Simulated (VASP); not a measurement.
# Li (Im-3m) in VASP: notebook

The runs below take Li through single point, with PBEsol.

All numbers are computed with VASP 6.6.1; they aren't measurements. Logs are shortened: lines on timing, memory, paths and dates and some standing lists are left out, and cuts for length are marked.

**1. The crystal as given**

It takes space group Im-3m (No. 229, cubic). Conventional cell: a = 3.361 Å, b = 3.361 Å, c = 3.361 Å, α = 90.00°, β = 90.00°, γ = 90.00°. Around Li (site symmetry m-3m) lie 8 Li at 2.91 Å.

**2. Single point, PBEsol**

Input file INCAR:

```
SYSTEM = Li
ALGO = Normal
EDIFF = 1E-7
ENCUT = 520
GGA = PS
ISIF = 2
ISMEAR = 0
LASPH = .True.
LCHARG = .True.
LELF = .True.
LREAL = .False.
LVHAR = .True.
LWAVE = .False.
NBANDS = 8
NELM = 100
PREC = Accurate
SIGMA = 0.1
```

Input file KPOINTS:

```
k-points
0
Gamma
  16 16 16
  0 0 0
```

Input file POSCAR:

```
Li
1.0
   -1.6802810063      1.6802810063      1.6802810063
    1.6802810063     -1.6802810063      1.6802810063
    1.6802810063      1.6802810063     -1.6802810063
Li
1
Direct
    0.0000000000      0.0000000000      0.0000000000
```

Potentials or basis: VASP PAW PBE potentials, release 64 (Li_sv).

Started as:

```sh
$ cat potpaw_PBE.64/Li_sv/POTCAR > POTCAR
$ mpirun -np 1 vasp_std > vasp.out
```

OUTCAR:

```text
SYSTEM = Li
   EDIFF = 1E-7
   ENCUT = 520
   GGA = PS
   ISIF = 2
   ISMEAR = 0
   LASPH = .True.
   LREAL = .False.
   NELM = 100
   PREC = Accurate

 ion  position               nearest neighbor table
   1  0.000  0.000  0.000-

  LATTYP: Found a body centered cubic cell.
 ALAT       =     3.3605620126

  Lattice vectors:

 A1 = (  -1.6802810063,   1.6802810063,   1.6802810063)
 A2 = (   1.6802810063,  -1.6802810063,   1.6802810063)
 A3 = (   1.6802810063,   1.6802810063,  -1.6802810063)

Analysis of symmetry for initial positions (statically):
=====================================================================
 Subroutine PRICEL returns:
 Original cell was already a primitive cell.

 Routine SETGRP: Setting up the symmetry group for a
 body centered cubic supercell.

 Subroutine GETGRP returns: Found 48 space group operations
 (whereof 48 operations were pure point group operations)
 out of a pool of 48 trial point group operations.

The static configuration has the point symmetry O_h .

Analysis of symmetry for dynamics (positions and initial velocities):
=====================================================================
 Subroutine PRICEL returns:
 Original cell was already a primitive cell.

 Routine SETGRP: Setting up the symmetry group for a
 body centered cubic supercell.

 Subroutine GETGRP returns: Found 48 space group operations
 (whereof 48 operations were pure point group operations)
 out of a pool of 48 trial point group operations.

The dynamic configuration has the point symmetry O_h .

 Subroutine INISYM returns: Found 48 space group operations
 (whereof 48 operations are pure point group operations),
 and found     1 'primitive' translations

----------------------------------------------------------------------------------------

                                     Primitive cell

  volume of cell :      18.9760

  direct lattice vectors                    reciprocal lattice vectors
    -1.680281006  1.680281006  1.680281006     0.000000000  0.297569274  0.297569274
     1.680281006 -1.680281006  1.680281006     0.297569274  0.000000000  0.297569274
     1.680281006  1.680281006 -1.680281006     0.297569274  0.297569274  0.000000000

  length of vectors
     2.910332074  2.910332074  2.910332074     0.420826504  0.420826504  0.420826504

  position of ions in fractional coordinates (direct lattice)
     0.000000000  0.000000000  0.000000000

  ion indices of the primitive-cell ions
   primitive index   ion index
                 1           1

----------------------------------------------------------------------------------------

 KPOINTS: k-points

Automatic generation of k-mesh.
 Grid dimensions read from file:
 generate k-points for:   16   16   16

 Generating k-lattice:

  Cartesian coordinates                     Fractional coordinates (reciprocal lattice)
     0.000000000  0.018598080  0.018598080     0.062500000  0.000000000  0.000000000
     0.018598080  0.000000000  0.018598080     0.000000000  0.062500000  0.000000000
     0.018598080  0.018598080  0.000000000     0.000000000  0.000000000  0.062500000

  Length of vectors
     0.026301656  0.026301656  0.026301656

  Shift w.r.t. Gamma in fractional coordinates (k-lattice)
     0.000000000  0.000000000  0.000000000

 Subroutine IBZKPT returns following result:
 ===========================================

 Found    145 irreducible k-points:

 Following reciprocal coordinates:
            Coordinates               Weight
  0.000000  0.000000  0.000000      1.000000
  0.062500  0.000000  0.000000     12.000000
  0.125000  0.000000  0.000000     12.000000
  0.187500  0.000000  0.000000     12.000000
  0.250000  0.000000  0.000000     12.000000
  0.312500  0.000000  0.000000     12.000000
[... 16 lines left out ...]
  0.187500  0.187500  0.000000     24.000000
  0.250000  0.187500  0.000000     48.000000
 [... further k-points ...]
   k-points           NKPTS =    145   k-points in BZ     NKDIM =    145   number of bands    NBANDS=      8
   number of dos      NEDOS =    301   number of ions     NIONS =      1
   total plane-waves  NPLWV =  13824
   dimension x,y,z NGX =    24 NGY =   24 NGZ =   24
   dimension x,y,z NGXF=    48 NGYF=   48 NGZF=   48
   ions per type =               1
   NGX,Y,Z   is equivalent  to a cutoff of  13.71, 13.71, 13.71 a.u.
   NGXF,Y,Z  is equivalent  to a cutoff of  27.42, 27.42, 27.42 a.u.
 SYSTEM =  Li
   PREC   = accura    normal or accurate (medium, high low for compatibility)
   ISTART =      0    job   : 0-new  1-cont  2-samecut
   ICHARG =      2    charge: 1-file 2-atom 10-const
   ISPIN  =      1    spin polarized calculation?
   LNONCOLLINEAR =      F non collinear calculations
   LSORBIT =      F    spin-orbit coupling
   LASPH  =      T    aspherical Exc in radial PAW
   ENCUT  =  520.0 eV  38.22 Ry    6.18 a.u.   5.41  5.41  5.41*2*pi/ulx,y,z
   NELM   =    100;   NELMIN=  2; NELMDL= -5     # of ELM steps
   EDIFF  = 0.1E-06   stopping-criterion for ELM
   LREAL  =      F    real-space projection
   EDIFFG = 0.1E-05   stopping-criterion for IOM
   NSW    =      0    number of steps for IOM
   IBRION =     -1    ionic relax: 0-MD 1-quasi-New 2-CG
   NFREE  =      0    steps in history (QN), initial steepest desc. (CG)
   ISIF   =      2    stress and relaxation
   ISYM   =      2    0-nonsym 1-usesym 2-fastsym
   POTIM  = 0.5000    time-step for ionic-motion
   TEBEG  =    0.0;   TEEND  =   0.0 temperature during run
   PSTRESS=    0.0 pullay stress
   NELECT =       3.0000    total number of electrons
   NUPDOWN=      -1.0000    fix difference up-down
   EMIN   =  10.00;   EMAX   =-10.00  energy-range for DOS
   EFERMI =   0.00;   METHOD = LEGACY
   ISMEAR =     0;   SIGMA  =   0.10  broadening in eV -4-tet -1-fermi 0-gaus
   EFERMI_NEDOS =   21; number of points for ismear=-14 and -15
   IALGO  =     38    algorithm
   IMIX   =      4    mixing-type and parameters
     AMIX     =   0.40;   BMIX     =  1.00
     AMIX_MAG =   1.60;   BMIX_MAG =  1.00
  volume/ion in A,a.u.               =      18.98       128.06
  Fermi-wavevector in a.u.,A,eV,Ry     =   0.885211  1.672806 10.661498  0.783598
  Thomas-Fermi vector in A             =   2.006214
   LORBIT       =      0    0 simple, 1 ext, 2 COOP (PROOUT), +10 PAW based schemes
   GGA     = PS    functional components
   LHFCALC =     F    Hartree Fock is set to
   AEXX    =    0.0000 exact exchange contribution
   IVDW    =     0    specifies the selected vdW correction
   LEPSILON=     F    determine dielectric tensor
   LRPA    =     F    only Hartree local field effects (RPA)
 non-spin polarized calculation
 Gauss-broadening in eV      SIGMA  =   0.10
  energy-cutoff  :      520.00
  volume of cell :       18.98
 maximum number of plane-waves:       533
 NGX is ok and might be reduce to    24
   NGX = 11   NGY = 11   NGZ = 11

 number of electron       3.0000006 magnetization

 Free energy of the ion-electron system (eV)
  ---------------------------------------------------
  ext. energy  EPLUGINS =         0.00000000
  ---------------------------------------------------
  free energy    TOTEN  =        -1.96294704 eV

  energy without entropy =       -1.96005050  energy(sigma->0) =       -1.96149877

 E-fermi :   0.8097     XC(G=0):  -7.1807

 val. band max:        0.7917002711   @ k =   0.2500   0.2500   0.0000
 cond. band min:       0.8140534680   @ k =   0.3750   0.0625   0.0625
 fundamental gap:      0.0223531970
 Fermi energy:         0.8097410213

 k-point     1 :       0.0000    0.0000    0.0000
  band No.  band energies     occupation
      1     -44.9869      2.00000
      2      -2.8239      2.00000
      3      16.1391      0.00000
      4      16.1391      0.00000
      5      16.1391      0.00000
      6      21.0144      0.00000
      7      21.0144      0.00000
      8      21.0144      0.00000

 k-point     2 :       0.0625    0.0000    0.0000
  band No.  band energies     occupation
      1     -44.9859      2.00000
      2      -2.7484      2.00000
      3      15.6066      0.00000
      4      15.7364      0.00000
      5      15.9994      0.00000
      6      19.8021      0.00000
      7      19.9963      0.00000
      8      21.2540      0.00000

 k-point     3 :       0.1250    0.0000    0.0000
  band No.  band energies     occupation
      1     -44.9828      2.00000
      2      -2.5218      2.00000
      3      14.0557      0.00000
      4      14.8850      0.00000
      5      15.6040      0.00000
      6      18.7072      0.00000
      7      18.7613      0.00000
      8      20.8472      0.00000

 k-point     4 :       0.1875    0.0000    0.0000
  band No.  band energies     occupation
      1     -44.9785      2.00000
      2      -2.1439      2.00000
      3      12.0073      0.00000
      4      13.9808      0.00000
      5      15.0460      0.00000
      6      17.5845      0.00000
      7      18.3818      0.00000
      8      20.9098      0.00000

 k-point     5 :       0.2500    0.0000    0.0000
  band No.  band energies     occupation
      1     -44.9733      2.00000
      2      -1.6158      2.00000
      3       9.9244      0.00000
      4      13.1767      0.00000
      5      14.4552      0.00000
      6      16.6588      0.00000
      7      18.3181      0.00000
      8      21.3441      0.00000
[... 177 lines left out ...]
 k-point    22 :       0.4375    0.1250    0.0000
  band No.  band energies     occupation
      1     -44.9591      2.00000
      2       1.3497      0.00000
      3       4.3208      0.00000
      4      10.0916      0.00000
      5      12.1722      0.00000
      6      17.5814      0.00000
      7      19.5060      0.00000
      8      24.3922      0.00000

 k-point    23 :       0.1875    0.1875    0.0000
  band No.  band energies     occupation
      1     -44.9671      2.00000
      2      -0.7783      2.00000
      3       8.6336      0.00000
      4      10.2252      0.00000
      5      12.9458      0.00000
      6      18.4309      0.00000
      7      19.1680      0.00000
      8      22.3199      0.00000

 k-point    24 :       0.2500    0.1875    0.0000
  band No.  band energies     occupation
      1     -44.9631      2.00000
      2      -0.0287      2.00000
      3       7.0660      0.00000
      4       9.4532      0.00000
      5      12.5214      0.00000
      6      18.6135      0.00000
      7      19.5091      0.00000
      8      23.0855      0.00000

 [... further k-points ...]
[... 5 lines left out ...]
  --------------------------------------------------------------------------------------
  -------------------------------------------------------------------------------------
  Total        0.1044363      0.1044363      0.1044363     -0.0000000      0.0000000     -0.0000000
  in kB        8.8177182      8.8177182      8.8177182     -0.0000000      0.0000000     -0.0000000
  external PRESSURE =       8.8177182 kB  Pullay stress =       0.0000000 kB

 VOLUME and BASIS-vectors are now :
 -----------------------------------------------------------------------------
  energy-cutoff  :      520.00
  volume of cell :       18.98
      direct lattice vectors                 reciprocal lattice vectors
    -1.680281006  1.680281006  1.680281006     0.000000000  0.297569274  0.297569274
     1.680281006 -1.680281006  1.680281006     0.297569274  0.000000000  0.297569274
     1.680281006  1.680281006 -1.680281006     0.297569274  0.297569274  0.000000000

 POSITION                                       TOTAL-FORCE (eV/Angst)
 -----------------------------------------------------------------------------------
      0.00000      0.00000      0.00000         0.000000      0.000000      0.000000
 -----------------------------------------------------------------------------------
    total drift:                               -0.000000      0.000000      0.000000

  FREE ENERGIE OF THE ION-ELECTRON SYSTEM (eV)
  ---------------------------------------------------
  free  energy   TOTEN  =        -1.9629470374 eV

  energy  without entropy=       -1.9600504985  energy(sigma->0) =       -1.96149877
```

Wall time 11 s (1 thread of Intel Xeon Platinum 8375C at 2.90GHz (Ice Lake), shared host); peak memory 0.13 GiB.

Results:

| Property | Result |
| --- | --- |
| Free energy | -1.9629 eV |
| Band gap on the k mesh | none (metal or under the smearing width) |

Levels at points of the mesh, in eV from the Fermi level:
```csv
k point,band 1,band 2,band 3,band 4,band 5,band 6
"(0.00, 0.00, 0.00)",-45.80,-3.63,15.33,15.33,15.33,20.20
"(0.50, 0.00, 0.00)",-45.77,0.23,3.50,10.86,12.38,14.20
"(0.50, 0.50, 0.50)",-45.75,5.77,5.77,5.77,8.07,8.07
```

Caveat: the cutoff is under 1.25 times the usual one of these potentials, so pressure, stress and relaxed cells hold a basis-set (Pulay) error; the PAW data sets were made with another functional, which shifts forces and pressure a little.

**3. Single point, PBEsol**

This run uses another cell than the first one, of 19.58 Å³/atom, 1.032 times its volume.

Input file INCAR:

```
PREC     = Accurate       # precision mode
ENCUT    = 520            # plane-wave cutoff, eV
EDIFF    = 1E-6           # SCF threshold, eV
ISMEAR   = 0              # smearing method
SIGMA    = 0.1            # smearing width, eV
LREAL    = False          # projectors in reciprocal space
LASPH    = True           # aspherical terms in the spheres
NELM     = 60             # most SCF steps
ALGO     = Normal         # electronic algorithm
ISIF     = 2              # what is computed and relaxed
LWAVE    = False          # write WAVECAR
LCHARG   = False          # write CHGCAR
GGA      = PS             # functional
NBANDS   = 8              # bands
```

Input file KPOINTS:

```
regular mesh
0
Gamma
  16 16 16
```

Input file POSCAR:

```
Li
1.0
   -1.6979694747      1.6979694747      1.6979694747
    1.6979694747     -1.6979694747      1.6979694747
    1.6979694747      1.6979694747     -1.6979694747
Li
1
Direct
    0.0000000000      0.0000000000      0.0000000000
```

Potentials or basis: VASP PAW PBE potentials, release 64 (Li_sv).

Started as:

```sh
$ cat potpaw_PBE.64/Li_sv/POTCAR > POTCAR
$ mpirun -np 1 vasp_std > vasp.out
```

It took 9.4 s on 1 thread of Intel Xeon Platinum 8375C at 2.90GHz (Ice Lake), shared host; peak memory 0.14 GiB.

It converged, with:

```yaml
Free_energy: -1.9659 eV
Band_gap_on_the_k_mesh: none (metal or under the smearing width)
```

Levels at points of the mesh, in eV from the Fermi level:
```
           k point  band 1  band 2  band 3  band 4  band 5
(0.00, 0.00, 0.00)  -45.85   -3.59   15.00   15.00   15.00
(0.50, 0.00, 0.00)  -45.82    0.24    3.39   10.63   12.13
(0.50, 0.50, 0.50)  -45.81    5.65    5.65    5.65    7.93
```

Caveat: the cutoff is under 1.25 times the usual one of these potentials, so pressure, stress and relaxed cells hold a basis-set (Pulay) error; the PAW data sets were made with another functional, which shifts forces and pressure a little.

**4. Single point, PBEsol**

This run uses another cell than the first one, of 20.79 Å³/atom, 1.096 times its volume.

Input file INCAR:

```
SYSTEM = Li
PREC = Accurate
ENCUT = 520
EDIFF = 1E-6
ISMEAR = 0
SIGMA = 0.1
LREAL = .False.
LASPH = .True.
NELM = 80
ALGO = Fast
ISIF = 2
LWAVE = .False.
LCHARG = .True.
GGA = PS
LELF = .True.
LVHAR = .True.
NBANDS = 8
```

Input file KPOINTS:

```
Automatic mesh
0
Gamma
  16 16 16
  0 0 0
```

Input file POSCAR:

```
Li
1.0
   -1.7322811326      1.7322811326      1.7322811326
    1.7322811326     -1.7322811326      1.7322811326
    1.7322811326      1.7322811326     -1.7322811326
Li
1
Direct
    0.0000000000      0.0000000000      0.0000000000
```

Started as:

```sh
$ cat potpaw_PBE.64/Li_sv/POTCAR > POTCAR
$ mpirun -np 1 vasp_std > vasp.out
```

Wall time 15 s (1 thread of Intel Xeon Platinum 8375C at 2.90GHz (Ice Lake), shared host); peak memory 0.14 GiB.

Results (log left out):

* Free energy: -1.9667 eV
* Band gap on the k mesh: none (metal or under the smearing width)

Levels at points of the mesh, in eV from the Fermi level:
| k point | band 1 | band 2 | band 3 | band 4 | band 5 |
| --- | --- | --- | --- | --- | --- |
| (0.00, 0.00, 0.00) | -45.95 | -3.51 | 14.38 | 14.38 | 14.38 |
| (0.50, 0.00, 0.00) | -45.94 | 0.26 | 3.19 | 10.20 | 11.66 |
| (0.50, 0.50, 0.50) | -45.92 | 5.44 | 5.44 | 5.44 | 7.66 |

Caveat: the cutoff is under 1.25 times the usual one of these potentials, so pressure, stress and relaxed cells hold a basis-set (Pulay) error; the PAW data sets were made with another functional, which shifts forces and pressure a little.

**5. Single point, PBEsol**

This run uses another cell than the first one, of 21.40 Å³/atom, 1.128 times its volume.

Input file INCAR:

```
SYSTEM = Li
PREC = Accurate
ENCUT = 520
EDIFF = 1E-6
ISMEAR = 0
SIGMA = 0.1
LREAL = .FALSE.
LASPH = .TRUE.
NELM = 80
ALGO = Normal
ISIF = 2
LWAVE = .FALSE.
LCHARG = .FALSE.
GGA = PS
NBANDS = 8
```

Input file KPOINTS:

```
Automatic mesh
0
G
  16 16 16
  0 0 0
```

Input file POSCAR:

```
Li
1.0
   -1.7489387039      1.7489387039      1.7489387039
    1.7489387039     -1.7489387039      1.7489387039
    1.7489387039      1.7489387039     -1.7489387039
Li
1
Direct
    0.0000000000      0.0000000000      0.0000000000
```

Started as:

```sh
$ cat potpaw_PBE.64/Li_sv/POTCAR > POTCAR
$ mpirun -np 1 vasp_std > vasp.out
```

Run time: 10 s. Hardware: 1 thread of Intel Xeon Platinum 8375C at 2.90GHz (Ice Lake), shared host; peak memory 0.14 GiB.

The run converged. Its results:

```yaml
Free_energy: -1.9649 eV
Band_gap_on_the_k_mesh: none (metal or under the smearing width)
```

Levels at points of the mesh, in eV from the Fermi level:
| k point | band 1 | band 2 | band 3 | band 4 |
| --- | --- | --- | --- | --- |
| (0.00, 0.00, 0.00) | -46.00 | -3.48 | 14.09 | 14.09 |
| (0.50, 0.00, 0.00) | -45.98 | 0.26 | 3.10 | 10.00 |
| (0.50, 0.50, 0.50) | -45.97 | 5.34 | 5.34 | 5.34 |

Caveat: the cutoff is under 1.25 times the usual one of these potentials, so pressure, stress and relaxed cells hold a basis-set (Pulay) error; the PAW data sets were made with another functional, which shifts forces and pressure a little.

**6. Summary**

```tsv
cell	gap on the mesh (eV)
Im-3m, 18.98 Å³/atom	none
Im-3m, 19.58 Å³/atom	none
Im-3m, 20.79 Å³/atom	none
Im-3m, 21.4 Å³/atom	none
```

Alike in all rows: task single point; level PBEsol; potentials or basis VASP PAW PBE potentials, release 64 (Li_sv); no spin polarisation; k mesh 16 × 16 × 16; cutoff (eV) 520; smearing gaussian 0.1 eV.

Every run on the cell as given and a fine mesh finds a metal.

Caveats: the cutoff is under 1.25 times the usual one of these potentials, so pressure, stress and relaxed cells hold a basis-set (Pulay) error; the PAW data sets were made with another functional, which shifts forces and pressure a little.

Absolute energies hang on the potentials; compare differences alone.
